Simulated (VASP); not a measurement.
# Which magnetic order does InNi2SbO6 take?, part 2 of 3

Is InNi2SbO6 a ferromagnet or an antiferromagnet at this level? The start is a computed cell from the Materials Project.

VASP 6.6.1, plane waves and PAW; the level of theory is named at each step.

Still holding for the runs below: The magnetic state follows from one typed start and may not be the lowest.

So far: The starting structure; Magnetic order, 10 atoms, start order ferro.

### Step 2. Magnetic order, 10 atoms, start order ferro (continued)

Level of this step: PBE, DFT+U (Ni d 6 eV), spin-polarised, from parallel moments; plane waves and PAW (In_d, Ni, Sb, O) (VASP).

Spin density in the ac plane of the conventional cell at fractional y = 0.000, with atoms of In and Ni and Sb and O within 0.2 Å of it.

Ten even steps from '_' (0.0 e/Å³) to '@' (2.6 e/Å³), each cell a mean:
```
++--________________________--
______________________________
______________________________
______________________________
______________________________
______________________________
______________________________
______________________________
______________________________
______________________________
....__________________________
@@++______________________..##
--..______________________..==
______________________________
______________________________
______________________________
______________________________
______________________________
______________________________
______________________________
______________________________
______________________________
______________________________
%%--______________________::##
```
Columns run along a (5.3 Å), rows up along c (14.2 Å), edges of the conventional cell, whose origin can differ from the input's. Atoms in or near the plane, at fractional coordinates: In at (0.00, 0.79), Ni at (0.00, 0.00), Ni at (0.00, 0.51), Sb at (0.00, 0.30), O at (0.35, 0.24), O at (0.31, 0.91), O at (0.34, 0.57), O at (0.65, 0.73), O at (0.72, 0.40).

Valence density in the ac plane of the conventional cell at fractional y = 0.000, with atoms of In and Ni and Sb and O within 0.2 Å of it. It is the smooth field of the valence electrons, not physical close to the nuclei.

Ten steps, logarithmic in the rise over the least value, from '0' (0 e/Å³) to '9' (11 e/Å³), each cell a mean:
```
874343322222368
434687532222233
234688632212222
653454322222245
985322223333479
874222236765468
432222247886333
111122234553222
112234332222111
223478743211222
643578753212246
984345432222369
864222222233357
332221223577533
332221224788643
233222223455433
023334322222331
234578642222232
223588742212222
122345432221111
111122223332211
222212235675322
643222236886435
984222224554369
```
Columns run along a (5.3 Å), rows up along c (14.2 Å), edges of the conventional cell, whose origin can differ from the input's. Atoms in or near the plane, at fractional coordinates: In at (0.00, 0.79), Ni at (0.00, 0.00), Ni at (0.00, 0.51), Sb at (0.00, 0.30), O at (0.35, 0.24), O at (0.31, 0.91), O at (0.34, 0.57), O at (0.65, 0.73), O at (0.72, 0.40).

The largest moment at the end is 1.80 μB, and the moments of the cell sum to 4.00 μB.

### Step 3. Magnetic order, 10 atoms, start order antiferro

This step: PBE, DFT+U (Ni d 6 eV), spin-polarised, from moments of both signs; plane waves and PAW (In_d, Ni, Sb, O) (VASP 6.6.1).

Input file INCAR:

```
SYSTEM = InNi2SbO6
PREC = Normal
ENCUT = 480
EDIFF = 1E-06
NELM = 150
ISMEAR = -1
SIGMA = 0.1
LREAL = .FALSE.
ALGO = Normal
GGA = PE
NBANDS = 47
ISPIN = 2
MAGMOM = 0 2 -2 0 0 0 0 0 0 0
LDAU = .TRUE.
LDAUTYPE = 2
LDAUL = -1 2 -1 -1
LDAUU = 0 6 0 0
LDAUJ = 0 0 0 0
LDAUPRINT = 1
LASPH = .TRUE.
LMAXMIX = 4
LORBIT = 11
LWAVE = .FALSE.
LCHARG = .TRUE.
KPAR = 4
AMIX = 0.2
BMIX = 1E-04
AMIX_MAG = 0.8
BMIX_MAG = 1E-04
```

Input file POSCAR:

```
InNi2SbO6
1.0
    2.6431540372      1.5260256949      4.7466677741
   -2.6431540372      1.5260256949      4.7466677741
    0.0000000000     -3.0520513898      4.7466677741
In Ni Sb O
1 2 1 6
Direct
    0.2056830000      0.2056830000      0.2056830000
    0.9983680000      0.9983680000      0.9983680000
    0.4931743300      0.4931743300      0.4931743300
    0.6959510000      0.6959510000      0.6959510000
    0.7864580000      0.0838620000      0.4128670000
    0.0838620000      0.4128670000      0.7864580000
    0.4128670000      0.7864580000      0.0838620000
    0.3021400000      0.8828500000      0.6150450000
    0.8828500000      0.6150450000      0.3021400000
    0.6150450000      0.3021400000      0.8828500000
```

Input file KPOINTS:

```
Automatic mesh
0
Gamma
6 6 6
0 0 0
```

Potentials, in the order of the species: In_d, Ni, Sb and O (PBE family, release 64).

Started as:

```
$ mpirun -np 4 vasp_std
```

What it wrote:

```text
[... set-up lines as in an earlier step ...]
 entering main loop
       N       E                     dE             d eps       ncg     rms          rms(c)
DAV:   1     0.889921993922E+03    0.88992E+03   -0.32572E+04  7535   0.182E+03
DAV:   2     0.860923422745E+02   -0.80383E+03   -0.76266E+03  8292   0.495E+02
DAV:   3    -0.530096447396E+02   -0.13910E+03   -0.13549E+03  8497   0.213E+02
DAV:   4    -0.618302401020E+02   -0.88206E+01   -0.86447E+01  9003   0.562E+01
DAV:   5    -0.621953815104E+02   -0.36514E+00   -0.36433E+00 10103   0.118E+01    0.304E+01
DAV:   6    -0.547949139976E+02    0.74005E+01   -0.50839E+01 11697   0.722E+01    0.249E+01
DAV:   7    -0.553212708035E+02   -0.52636E+00   -0.10777E+01 10983   0.254E+01    0.174E+01
DAV:   8    -0.556533764039E+02   -0.33211E+00   -0.15448E+00 10496   0.138E+01    0.106E+01
DAV:   9    -0.560713831982E+02   -0.41801E+00   -0.66859E-01 12979   0.144E+01    0.398E+00
DAV:  10    -0.561418841078E+02   -0.70501E-01   -0.20837E-01  9593   0.584E+00    0.217E+00
DAV:  11    -0.561391567014E+02    0.27274E-02   -0.12764E-01 11906   0.357E+00    0.879E-01
DAV:  12    -0.561431347384E+02   -0.39780E-02   -0.28055E-02 10462   0.214E+00    0.428E-01
DAV:  13    -0.561449180346E+02   -0.17833E-02   -0.26076E-03 10769   0.857E-01    0.177E-01
DAV:  14    -0.561453454769E+02   -0.42744E-03   -0.10363E-03 11138   0.353E-01    0.780E-02
DAV:  15    -0.561454768596E+02   -0.13138E-03   -0.50573E-04 10695   0.168E-01    0.597E-02
DAV:  16    -0.561454869469E+02   -0.10087E-04   -0.45363E-05  9321   0.637E-02    0.397E-02
DAV:  17    -0.561455344148E+02   -0.47468E-04   -0.47880E-05 12071   0.106E-01    0.198E-02
DAV:  18    -0.561455414391E+02   -0.70242E-05   -0.18805E-05 10496   0.371E-02    0.142E-02
DAV:  19    -0.561455490362E+02   -0.75972E-05   -0.64361E-06  9127   0.429E-02    0.949E-03
DAV:  20    -0.561455587962E+02   -0.97599E-05   -0.10205E-05  9728   0.462E-02    0.820E-03
DAV:  21    -0.561455630555E+02   -0.42593E-05   -0.54780E-06  8540   0.293E-02    0.616E-03
DAV:  22    -0.561455651916E+02   -0.21361E-05   -0.28821E-06  6792   0.161E-02    0.532E-03
DAV:  23    -0.561455682912E+02   -0.30996E-05   -0.26775E-06  4964   0.277E-02    0.364E-03
DAV:  24    -0.561455704111E+02   -0.21199E-05   -0.34653E-06  6896   0.213E-02    0.313E-03
DAV:  25    -0.561455710238E+02   -0.61269E-06   -0.13297E-06  5567   0.872E-03
   1 F= -.56145571E+02 E0= -.56145548E+02  d E =-.469065E-04  mag=    -0.0000
```

It took 2.4 min on 4 MPI ranks of AMD EPYC 7R43, shared host; peak memory 1.5 GiB.

OUTCAR, selected parts (step 3):

```text
The static configuration has the point symmetry C_3 .

 Found     40 irreducible k-points:

   NELECT =      74.0000    total number of electrons

atom =   2  type =  2  l = 2

 onsite density matrix

spin component  1

  0.9993 -0.0238 -0.0000 -0.0051  0.0000
 -0.0238  1.0103 -0.0000 -0.0000 -0.0051
 -0.0000 -0.0000  0.9794  0.0000  0.0000
 -0.0051 -0.0000  0.0000  1.0103  0.0238
  0.0000 -0.0051  0.0000  0.0238  0.9993

spin component  2

  0.6847  0.3903 -0.0000  0.0784  0.0000
  0.3903  0.4394  0.0000 -0.0000  0.0784
 -0.0000  0.0000  0.9778 -0.0000  0.0000
  0.0784 -0.0000 -0.0000  0.4394 -0.3903
  0.0000  0.0784  0.0000 -0.3903  0.6847

 occupancies and eigenvectors

  o =  0.1454  v =  0.0000  0.0000  0.0000  0.0000  0.0000 -0.1170  0.0000 -0.0000  0.8045  0.5823      0.0000  0.0000  0.0000  0.0000  0.0000  0.0000  0.0000  0.0000  0.0000  0.0000
  o =  0.1454  v =  0.0000  0.0000  0.0000  0.0000  0.0000 -0.5823  0.8045  0.0000 -0.0000 -0.1170      0.0000  0.0000  0.0000  0.0000  0.0000  0.0000  0.0000  0.0000  0.0000  0.0000
  o =  0.9778  v =  0.0000  0.0000  0.0000  0.0000  0.0000 -0.0000 -0.0000  1.0000  0.0000 -0.0000      0.0000  0.0000  0.0000  0.0000  0.0000  0.0000  0.0000  0.0000  0.0000  0.0000
  o =  0.9786  v =  0.0000  0.0000  0.0000  0.0000  0.0000  0.1585  0.0000 -0.0000  0.5940 -0.7887      0.0000  0.0000  0.0000  0.0000  0.0000  0.0000  0.0000  0.0000  0.0000  0.0000
  o =  0.9786  v =  0.0000  0.0000  0.0000  0.0000  0.0000  0.7887  0.5940  0.0000 -0.0000  0.1585      0.0000  0.0000  0.0000  0.0000  0.0000  0.0000  0.0000  0.0000  0.0000  0.0000
  o =  0.9794  v = -0.0000  0.0000 -1.0000 -0.0000  0.0000  0.0000  0.0000  0.0000  0.0000  0.0000      0.0000  0.0000  0.0000  0.0000  0.0000  0.0000  0.0000  0.0000  0.0000  0.0000
  o =  0.9798  v = -0.1654  0.0000  0.0000 -0.6243  0.7635  0.0000  0.0000  0.0000  0.0000  0.0000      0.0000  0.0000  0.0000  0.0000  0.0000  0.0000  0.0000  0.0000  0.0000  0.0000
  o =  0.9798  v = -0.7635 -0.6243 -0.0000 -0.0000 -0.1654  0.0000  0.0000  0.0000  0.0000  0.0000      0.0000  0.0000  0.0000  0.0000  0.0000  0.0000  0.0000  0.0000  0.0000  0.0000
  o =  1.0297  v =  0.1322 -0.0000 -0.0000 -0.7812 -0.6101  0.0000  0.0000  0.0000  0.0000  0.0000      0.0000  0.0000  0.0000  0.0000  0.0000  0.0000  0.0000  0.0000  0.0000  0.0000
  o =  1.0297  v = -0.6101  0.7812 -0.0000 -0.0000 -0.1322  0.0000  0.0000  0.0000  0.0000  0.0000      0.0000  0.0000  0.0000  0.0000  0.0000  0.0000  0.0000  0.0000  0.0000  0.0000

atom =   3  type =  2  l = 2

 onsite density matrix

spin component  1

  0.6971 -0.3947  0.0000  0.0300 -0.0000
 -0.3947  0.4183  0.0000  0.0000  0.0300
  0.0000  0.0000  0.9803  0.0000  0.0000
  0.0300  0.0000  0.0000  0.4183  0.3947
 -0.0000  0.0300  0.0000  0.3947  0.6971

spin component  2

  0.9940  0.0213  0.0000 -0.0022  0.0000
  0.0213  1.0090 -0.0000  0.0000 -0.0022
  0.0000 -0.0000  0.9817 -0.0000  0.0000
 -0.0022  0.0000 -0.0000  1.0090 -0.0213
  0.0000 -0.0022  0.0000 -0.0213  0.9940

 occupancies and eigenvectors

  o =  0.1381  v =  0.0438  0.0000 -0.0000 -0.8162  0.5762  0.0000  0.0000  0.0000  0.0000  0.0000      0.0000  0.0000  0.0000  0.0000  0.0000  0.0000  0.0000  0.0000  0.0000  0.0000
  o =  0.1381  v = -0.5762 -0.8162 -0.0000 -0.0000  0.0438  0.0000  0.0000  0.0000  0.0000  0.0000      0.0000  0.0000  0.0000  0.0000  0.0000  0.0000  0.0000  0.0000  0.0000  0.0000
  o =  0.9773  v = -0.0618 -0.0000  0.0000 -0.5778 -0.8138  0.0000  0.0000  0.0000  0.0000  0.0000      0.0000  0.0000  0.0000  0.0000  0.0000  0.0000  0.0000  0.0000  0.0000  0.0000
  o =  0.9773  v =  0.8138 -0.5778  0.0000  0.0000 -0.0618  0.0000  0.0000  0.0000  0.0000  0.0000      0.0000  0.0000  0.0000  0.0000  0.0000  0.0000  0.0000  0.0000  0.0000  0.0000
  o =  0.9788  v =  0.0000  0.0000  0.0000  0.0000  0.0000 -0.0843  0.0000  0.0000 -0.5784 -0.8114      0.0000  0.0000  0.0000  0.0000  0.0000  0.0000  0.0000  0.0000  0.0000  0.0000
  o =  0.9788  v =  0.0000  0.0000  0.0000  0.0000  0.0000 -0.8114  0.5784 -0.0000  0.0000  0.0843      0.0000  0.0000  0.0000  0.0000  0.0000  0.0000  0.0000  0.0000  0.0000  0.0000
  o =  0.9803  v =  0.0000  0.0000  1.0000  0.0000  0.0000  0.0000  0.0000  0.0000  0.0000  0.0000      0.0000  0.0000  0.0000  0.0000  0.0000  0.0000  0.0000  0.0000  0.0000  0.0000
  o =  0.9817  v =  0.0000  0.0000  0.0000  0.0000  0.0000 -0.0000 -0.0000 -1.0000 -0.0000 -0.0000      0.0000  0.0000  0.0000  0.0000  0.0000  0.0000  0.0000  0.0000  0.0000  0.0000
  o =  1.0241  v =  0.0000  0.0000  0.0000  0.0000  0.0000  0.0598  0.0000  0.0000 -0.8158  0.5753      0.0000  0.0000  0.0000  0.0000  0.0000  0.0000  0.0000  0.0000  0.0000  0.0000
  o =  1.0241  v =  0.0000  0.0000  0.0000  0.0000  0.0000 -0.5753 -0.8158  0.0000 -0.0000  0.0598      0.0000  0.0000  0.0000  0.0000  0.0000  0.0000  0.0000  0.0000  0.0000  0.0000

 E-fermi :   6.2194

 spin component 1
 k-point     1 :       0.0000    0.0000    0.0000
  band No.  band energies     occupation
    ...
     33       4.6042      1.00000
     34       4.6437      1.00000
     35       4.6437      1.00000
     36       5.0543      0.99999
     37       5.0543      0.99999
     38       6.8186      0.00249
     39       9.4950      0.00000
     40       9.4950      0.00000
     41      10.7054      0.00000
     42      12.5514      0.00000
    ...

 k-point     2 :       0.1667    0.0000   -0.0000
  band No.  band energies     occupation
    ...
     33       4.3134      1.00000
     34       4.4815      1.00000
     35       4.5635      1.00000
     36       4.9910      1.00000
     37       5.0957      0.99999
     38       7.4351      0.00001
     39       9.4444      0.00000
     40       9.4917      0.00000
     41      10.8033      0.00000
     42      12.3423      0.00000
    ...

 k-point     3 :       0.3333    0.0000   -0.0000
  band No.  band energies     occupation
    ...
     33       4.1965      1.00000
     34       4.2900      1.00000
     35       4.3968      1.00000
     36       4.9430      1.00000
     37       5.1306      0.99998
     38       8.3763      0.00000
     39       9.3738      0.00000
     40       9.5341      0.00000
     41      10.5095      0.00000
     42      12.2421      0.00000
    ...

 k-point     4 :       0.5000    0.0000   -0.0000
  band No.  band energies     occupation
    ...
     33       4.1003      1.00000
     34       4.3296      1.00000
     35       4.4291      1.00000
     36       4.9112      1.00000
     37       5.1248      0.99998
     38       8.8687      0.00000
     39       9.2771      0.00000
     40       9.6423      0.00000
     41      10.1262      0.00000
     42      12.5175      0.00000
    ...

  Total       -1.0745085     -1.0745085     -1.1555940     -0.0010781      0.0000000     -0.0000000
  in kB      -14.9863562    -14.9863562    -16.1172689     -0.0150363      0.0000000     -0.0000000
  external PRESSURE =     -15.3633271 kB  Pullay stress =       0.0000000 kB

 POSITION                                       TOTAL-FORCE (eV/Angst)
 -----------------------------------------------------------------------------------
      0.00000      0.00000      2.92893         0.000000     -0.000000     -0.024964
      0.00000      0.00000     14.21676         0.000000     -0.000000      0.037131
      0.00000      0.00000      7.02280         0.000000     -0.000000      0.037560
      0.00000      0.00000      9.91034         0.000000     -0.000000     -0.028932
      1.85707      0.06804      6.09086        -0.079007      0.075838     -0.005072
     -0.86961     -1.64229      6.09086         0.105181      0.030503     -0.005072
     -0.98746      1.57425      6.09086        -0.026174     -0.106340     -0.005072
     -1.53491     -0.06882      8.54417        -0.013540     -0.111818     -0.001860
      0.70785      1.36368      8.54417        -0.090067      0.067635     -0.001860
      0.82706     -1.29486      8.54417         0.103607      0.044183     -0.001860
 -----------------------------------------------------------------------------------
    total drift:                               -0.000003     -0.000001      0.003447

  FREE ENERGIE OF THE ION-ELECTRON SYSTEM (eV)
  ---------------------------------------------------
  free  energy   TOTEN  =       -56.1455710238 eV

  energy  without entropy=      -56.1455241173  energy(sigma->0) =      -56.14554757

 total charge
# of ion       s       p       d       tot
------------------------------------------
    1        0.628   0.606  10.051  11.285
    2        0.337   0.413   8.198   8.948
    3        0.325   0.386   8.174   8.886
    4        0.949   1.017   0.261   2.227
    5        1.569   3.448   0.000   5.016
    6        1.569   3.448   0.000   5.016
    7        1.569   3.448   0.000   5.016
    8        1.568   3.463   0.000   5.031
    9        1.568   3.463   0.000   5.031
   10        1.568   3.463   0.000   5.031
--------------------------------------------------
tot         11.651  23.153  26.684  61.489

 magnetization (x)
# of ion       s       p       d       tot
------------------------------------------
    1        0.001   0.001   0.001   0.003
    2        0.004   0.003   1.770   1.778
    3       -0.005  -0.003  -1.774  -1.782
    4       -0.001  -0.000  -0.001  -0.002
    5       -0.000   0.005   0.000   0.005
    6       -0.000   0.005   0.000   0.005
    7       -0.000   0.005   0.000   0.005
    8        0.001  -0.004   0.000  -0.003
    9        0.001  -0.004   0.000  -0.003
   10        0.001  -0.004   0.000  -0.003
--------------------------------------------------
tot          0.000   0.005  -0.004   0.001

[... 8 parts as in an earlier step ...]

[... 9 further parts left out ...]
```

This step gave:

* electronic cycles: 25
* free energy (TOTEN): -56.1456 eV
* Fermi energy: 6.219 eV
* gap on the k-mesh: 1.631 eV
* least direct gap on the k-mesh: 1.762 eV

Spin moment in the PAW sphere by atom:

```csv
atom,spin moment in the PAW sphere (μB)
In1,0.00
Ni2,1.78
Ni3,-1.78
Sb4,0.00
O5,0.01
O6,0.01
O7,0.01
O8,0.00
O9,0.00
O10,0.00
```

Force by atom:

| atom | x (eV/Å) | y (eV/Å) | z (eV/Å) | size |
| --- | --- | --- | --- | --- |
| In1 | 0.000 | 0.000 | -0.025 | 0.025 |
| Ni2 | 0.000 | 0.000 | 0.037 | 0.037 |
| Ni3 | 0.000 | 0.000 | 0.038 | 0.038 |
| Sb4 | 0.000 | 0.000 | -0.029 | 0.029 |
| O5 | -0.079 | 0.076 | -0.005 | 0.110 |
| O6 | 0.105 | 0.031 | -0.005 | 0.110 |
| O7 | -0.026 | -0.106 | -0.005 | 0.110 |
| O8 | -0.014 | -0.112 | -0.002 | 0.113 |
| O9 | -0.090 | 0.068 | -0.002 | 0.113 |
| O10 | 0.104 | 0.044 | -0.002 | 0.113 |

Spin density in the ac plane of the conventional cell at fractional y = 0.000, with atoms of In and Ni and Sb and O within 0.2 Å of it.

Ten even steps from '_' (-2.6 e/Å³) to '@' (2.3 e/Å³), each cell a mean:
```
%%##++++++++++++++++++++++++##
++++++++++++++++++++++++++++++
++++++++++++++++++++++++++++++
++++++++++++++++++++++++++++++
++++++++++++++++++++++++++++++
++++++++++++++++++++++++++++++
++++++++++++++++++++++++++++++
++++++++++++++++++++++++++++++
++++++++++++++++++++++++++++++
++++++++++++++++++++++++++++++
====++++++++++++++++++++++++==
__::==++++++++++++++++++++==..
--==++++++++++++++++++++++==--
++++++++++++++++++++++++++++++
++++++++++++++++++++++++++++++
++++++++++++++++++++++++++++++
++++++++++++++++++++++++++++++
++++++++++++++++++++++++++++++
++++++++++++++++++++++++++++++
++++++++++++++++++++++++++++++
++++++++++++++++++++++++++++++
++++++++++++++++++++++++++++++
++++++++++++++++++++++++++++++
@@##++++++++++++++++++++++**@@
```
Columns run along a (5.3 Å), rows up along c (14.2 Å), edges of the conventional cell, whose origin can differ from the input's. Atoms in or near the plane, at fractional coordinates: In at (0.00, 0.79), Ni at (0.00, 0.00), Ni at (0.00, 0.51), Sb at (0.00, 0.30), O at (0.35, 0.24), O at (0.31, 0.91), O at (0.34, 0.57), O at (0.65, 0.73), O at (0.72, 0.40).

Valence density in the ac plane of the conventional cell at fractional y = 0.000, with atoms of In and Ni and Sb and O within 0.2 Å of it. It is the smooth field of the valence electrons, not physical close to the nuclei.

Ten steps, logarithmic in the rise over the least value, from '0' (0 e/Å³) to '9' (11 e/Å³), each cell a mean:
```
874343322222368
434687532222233
234688632212222
653454322222245
985322223333479
874222236765468
432222247886333
111122234553222
112234332222111
223478743211222
643578753212246
984345432222369
864222222233357
332221223577533
332221224788643
233222223455433
023334322222331
234578642222232
223588742212222
122345432221111
111122223332211
222212235675322
643222236886435
984222224554369
```
Columns run along a (5.3 Å), rows up along c (14.2 Å), edges of the conventional cell, whose origin can differ from the input's. Atoms in or near the plane, at fractional coordinates: In at (0.00, 0.79), Ni at (0.00, 0.00), Ni at (0.00, 0.51), Sb at (0.00, 0.30), O at (0.35, 0.24), O at (0.31, 0.91), O at (0.34, 0.57), O at (0.65, 0.73), O at (0.72, 0.40).

The largest moment at the end is 1.78 μB, and the moments of the cell sum to 0.00 μB.

(Part 2 of 3 ends here.)

[Lines on the potential files, build, host, timing and source positions are cut from VASP's logs without a mark.]

[Logs are printed without paths, hosts, clocks, repeated set-up lines and the standing remarks that a program may print on its own settings, such as how far it seeks lower states.]

[Hosts, paths, dates, database ids (printed as entryN), source tags and the programs' standing remarks are cut or masked in the printed files.]

[Runs that stopped without an error message from VASP are left out.]

[In band tables of VASP the shares of atoms and orbitals are scaled to a sum of 1 inside the atoms' spheres.]
